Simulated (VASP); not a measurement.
# NbRu (Pm-3m) in VASP: molecular dynamics with r2SCAN+D3(BJ)

Aim: the molecular dynamics of NbRu with r2SCAN+D3(BJ).

Program: VASP 6.6.1. These are calculated values, not measurements. Logs are shortened: lines on timing, memory, paths and dates and some standing lists are left out, and cuts for length are marked.

## Step 1: The cell of the first run

The structure is cubic, space group Pm-3m (No. 221). The conventional cell has a = 3.184 Å, b = 3.184 Å, c = 3.184 Å, α = 90.00°, β = 90.00°, γ = 90.00°. Ru (site symmetry m-3m) has 8 Nb at 2.76 Å and 6 Ru at 3.18 Å within 3.6 Å. Within 3.6 Å of Nb (site symmetry m-3m) lie 8 Ru at 2.76 Å and 6 Nb at 3.18 Å.

## Step 2: Molecular dynamics, r2SCAN+D3(BJ)

Input file POSCAR:

```
NbRu
1.0
    3.1840000000      0.0000000000      0.0000000000
    0.0000000000      3.1840000000      0.0000000000
    0.0000000000      0.0000000000      3.1840000000
Ru Nb
1 1
Direct
    0.5000000000      0.5000000000      0.5000000000
    0.0000000000      0.0000000000      0.0000000000
```

Input file INCAR.step1:

```
SYSTEM = NbRu
PREC     = Accurate       ! precision mode
ENCUT    = 520            ! plane-wave cutoff, eV
ISMEAR   = 1              ! smearing method
SIGMA    = 0.1            ! smearing width, eV
LREAL    = .FALSE.        ! projectors in reciprocal space
LASPH    = .TRUE.         ! aspherical terms in the spheres
NELM     = 100            ! most SCF steps
ISYM     = 0            
GGA      = PE             ! functional
ALGO     = Normal         ! electronic algorithm
EDIFF    = 1E-4           ! SCF threshold, eV
LWAVE    = .TRUE.         ! write WAVECAR
LCHARG   = .FALSE.        ! write CHGCAR
```

Input file INCAR.step2:

```
SYSTEM = NbRu
PREC     = Accurate       ! precision mode
ENCUT    = 520            ! plane-wave cutoff, eV
EDIFF    = 1E-5           ! SCF threshold, eV
ISMEAR   = 1              ! smearing method
SIGMA    = 0.1            ! smearing width, eV
LREAL    = .FALSE.        ! projectors in reciprocal space
LASPH    = .TRUE.         ! aspherical terms in the spheres
NELM     = 100            ! most SCF steps
ALGO     = Normal         ! electronic algorithm
ISIF     = 2              ! what is computed and relaxed
LWAVE    = .FALSE.        ! write WAVECAR
LCHARG   = .FALSE.        ! write CHGCAR
METAGGA  = R2SCAN         ! meta-GGA
LMIXTAU  = .TRUE.       
IVDW     = 12             ! dispersion correction
VDW_S6   = 1.0          
VDW_S8   = 0.78981345   
VDW_A1   = 0.49484001   
VDW_A2   = 5.73083694   
IBRION   = 0              ! ionic algorithm
NSW      = 10             ! ionic steps
POTIM    = 1.0            ! step
TEBEG    = 600.0        
TEEND    = 600.0        
ISYM     = 0            
NELMIN   = 4            
RANDOM_SEED= 285770 0 0   
MDALGO   = 1            
ANDERSEN_PROB= 0.0          
ISTART   = 1
```

Input file KPOINTS:

```
Automatic mesh
0
G
  6 6 6
  0 0 0
```

Potentials or basis: VASP PAW PBE potentials, release 64 (Ru_pv, Nb_sv).

Command:

```console
$ cat potpaw_PBE.64/Ru_pv/POTCAR potpaw_PBE.64/Nb_sv/POTCAR > POTCAR
$ cp INCAR.step1 INCAR
$ mpirun -np 1 vasp_std > vasp.out
$ cp INCAR.step2 INCAR
$ mpirun -np 1 vasp_std > vasp.out
```

OUTCAR:

```text
SYSTEM = NbRu
   PREC = Accurate
   ENCUT = 520
   EDIFF = 1E-5
   ISMEAR = 1
   LREAL = .FALSE.
   LASPH = .TRUE.
   NELM = 100
   ISIF = 2
   METAGGA = R2SCAN
   IVDW = 12
   IBRION = 0
   NSW = 10
   POTIM = 1.0
   TEBEG = 600.0
   ISYM = 0
   NELMIN = 4
   ISTART = 1
 IVDW          = 12

 ion  position               nearest neighbor table
   1  0.500  0.500  0.500-   2 2.76   2 2.76   2 2.76   2 2.76   2 2.76   2 2.76   2 2.76   2 2.76

   2  0.000  0.000  0.000-   1 2.76   1 2.76   1 2.76   1 2.76   1 2.76   1 2.76   1 2.76   1 2.76

IMPORTANT INFORMATION: All symmetrisations will be switched off!
NOSYMM: (Re-)initialisation of all symmetry stuff for point group C_1.

----------------------------------------------------------------------------------------

                                     Primitive cell

  volume of cell :      32.2789

  direct lattice vectors                    reciprocal lattice vectors
     3.184000000  0.000000000  0.000000000     0.314070352  0.000000000  0.000000000
     0.000000000  3.184000000  0.000000000     0.000000000  0.314070352  0.000000000
     0.000000000  0.000000000  3.184000000     0.000000000  0.000000000  0.314070352

  length of vectors
     3.184000000  3.184000000  3.184000000     0.314070352  0.314070352  0.314070352

  position of ions in fractional coordinates (direct lattice)
     0.500000000  0.500000000  0.500000000
     0.000000000  0.000000000  0.000000000

  ion indices of the primitive-cell ions
   primitive index   ion index
                 1           1
                 2           2

----------------------------------------------------------------------------------------

 KPOINTS: Automatic mesh

Automatic generation of k-mesh.
 Grid dimensions read from file:
 generate k-points for:    6    6    6

 Generating k-lattice:

  Cartesian coordinates                     Fractional coordinates (reciprocal lattice)
     0.052345059  0.000000000  0.000000000     0.166666667  0.000000000  0.000000000
     0.000000000  0.052345059  0.000000000     0.000000000  0.166666667  0.000000000
     0.000000000  0.000000000  0.052345059     0.000000000  0.000000000  0.166666667

  Length of vectors
     0.052345059  0.052345059  0.052345059

  Shift w.r.t. Gamma in fractional coordinates (k-lattice)
     0.000000000  0.000000000  0.000000000

 Subroutine IBZKPT returns following result:
 ===========================================

 Found    112 irreducible k-points:

 Following reciprocal coordinates:
            Coordinates               Weight
  0.000000  0.000000  0.000000      1.000000
  0.166667  0.000000  0.000000      2.000000
[... 50 lines left out ...]
   TEBEG  =  600.0;   TEEND  = 600.0 temperature during run
   PSTRESS=    0.0 pullay stress
   NELECT =      27.0000    total number of electrons
   NUPDOWN=      -1.0000    fix difference up-down
   EMIN   =  10.00;   EMAX   =-10.00  energy-range for DOS
   EFERMI =   0.00;   METHOD = LEGACY
   ISMEAR =     1;   SIGMA  =   0.10  broadening in eV -4-tet -1-fermi 0-gaus
   EFERMI_NEDOS =   21; number of points for ismear=-14 and -15
   IALGO  =     38    algorithm
   IMIX   =      4    mixing-type and parameters
     AMIX     =   0.40;   BMIX     =  1.00
     AMIX_MAG =   1.60;   BMIX_MAG =  1.00
  volume/ion in A,a.u.               =      16.14       108.91
  Fermi-wavevector in a.u.,A,eV,Ry     =   1.542492  2.914888 32.372107  2.379283
  Thomas-Fermi vector in A             =   2.648289
   LORBIT       =      0    0 simple, 1 ext, 2 COOP (PROOUT), +10 PAW based schemes
   METAGGA = R2SCAN    functional components
   LHFCALC =     F    Hartree Fock is set to
   AEXX    =    0.0000 exact exchange contribution
   IVDW    =    12    specifies the selected vdW correction
   LEPSILON=     F    determine dielectric tensor
   LRPA    =     F    only Hartree local field effects (RPA)
 molecular dynamics for ions
 non-spin polarized calculation
 Methfessel and Paxton  Order N= 1 SIGMA  =   0.10
  energy-cutoff  :      520.00
  volume of cell :       32.28
 maximum number of plane-waves:       912
   NGX = 11   NGY = 11   NGZ = 11

--------------------------------------- Ionic step        1  -------------------------------------------

 number of electron      26.9999998 magnetization

 Free energy of the ion-electron system (eV)
  ---------------------------------------------------
  ext. energy  EPLUGINS =         0.00000000
  ---------------------------------------------------
  free energy    TOTEN  =       -50.67294389 eV

  energy without entropy =      -50.67161175  energy(sigma->0) =      -50.67249984

------------------------ aborting loop because EDIFF is reached ----------------------------------------

 Edisp (eV)   -0.62427

 E8    (eV) :    -0.2364
[... 131 lines left out ...]
  ENERGY OF THE ELECTRON-ION-THERMOSTAT SYSTEM (eV)
  ---------------------------------------------------
% ion-electron   TOTEN  =       -51.296914  see above
  kinetic energy EKIN   =         0.077260
  kin. lattice  EKIN_LAT=         0.000000  (temperature  597.70 K)
  nose potential ES     =         0.000000
  nose kinetic   EPS    =         0.000000
  ---------------------------------------------------
  total energy   ETOTAL =       -51.219655 eV

[... ionic steps 4 to 7 ...]

--------------------------------------- Ionic step        8  -------------------------------------------

 number of electron      27.0000000 magnetization

------------------------ aborting loop because EDIFF is reached ----------------------------------------
[... 95 lines left out ...]
--------------------------------------- Ionic step       10  -------------------------------------------

 number of electron      27.0000000 magnetization

 Free energy of the ion-electron system (eV)
  ---------------------------------------------------
  ext. energy  EPLUGINS =         0.00000000
  ---------------------------------------------------
  free energy    TOTEN  =       -50.66727219 eV

  energy without entropy =      -50.66556779  energy(sigma->0) =      -50.66670406

 E-fermi :  12.3737     XC(G=0): -14.2704

 val. band max:       12.3558928898   @ k =  -0.3333   0.3333   0.0000
 cond. band min:      12.3776742026   @ k =   0.0000   0.3333   0.3333
 fundamental gap:      0.0217813128
 Fermi energy:        12.3737296498

 k-point     1 :       0.0000    0.0000    0.0000
  band No.  band energies     occupation
      1     -45.2117      2.00000
      2     -32.1899      2.00000
      3     -32.1893      2.00000
      4     -32.1865      2.00000
      5     -20.3430      2.00000
      6     -20.3395      2.00000
[... 457 lines left out ...]
      4     -32.1739      2.00000
      5     -20.6378      2.00000
      6     -20.4213      2.00000
[... 9 lines left out ...]
     16      13.1651     -0.00000
     17      13.7603     -0.00000

 [... further k-points ...]

------------------------ aborting loop because EDIFF is reached ----------------------------------------

 Edisp (eV)   -0.62426

 E8    (eV) :    -0.2364
[... 31 lines left out ...]
  ENERGY OF THE ELECTRON-ION-THERMOSTAT SYSTEM (eV)
  ---------------------------------------------------
% ion-electron   TOTEN  =       -51.291536  see above
  kinetic energy EKIN   =         0.071887
  kin. lattice  EKIN_LAT=         0.000000  (temperature  556.14 K)
  nose potential ES     =         0.000000
  nose kinetic   EPS    =         0.000000
  ---------------------------------------------------
  total energy   ETOTAL =       -51.219650 eV
```

It took 11 min on 1 thread of AMD EPYC 9R45 (Zen 5), shared host; peak memory 0.23 GiB.

Results:

| Item | Value |
| --- | --- |
| Dispersion energy per atom | -0.312 eV |

Step by step:
```
step  potential energy change (eV)  largest force (eV/Å)  pressure (GPa)  volume (Å³)  temperature (K)
   1                        0.0000                0.0000           -7.99        32.28              600
   2                        0.0001                0.0285           -7.96        32.28              599
   3                        0.0003                0.0528           -7.94        32.28              598
   4                        0.0007                0.0894           -7.98        32.28              595
   5                        0.0012                0.1046           -7.93        32.28              591
   6                        0.0018                0.1247           -7.91        32.28              586
   7                        0.0026                0.1555           -7.89        32.28              580
   8                        0.0035                0.1797           -7.81        32.28              573
   9                        0.0045                0.2037           -7.78        32.28              565
  10                        0.0057                0.2265           -7.76        32.28              556
```

Caveat: the PAW data sets were made with another functional, which shifts forces and pressure a little.
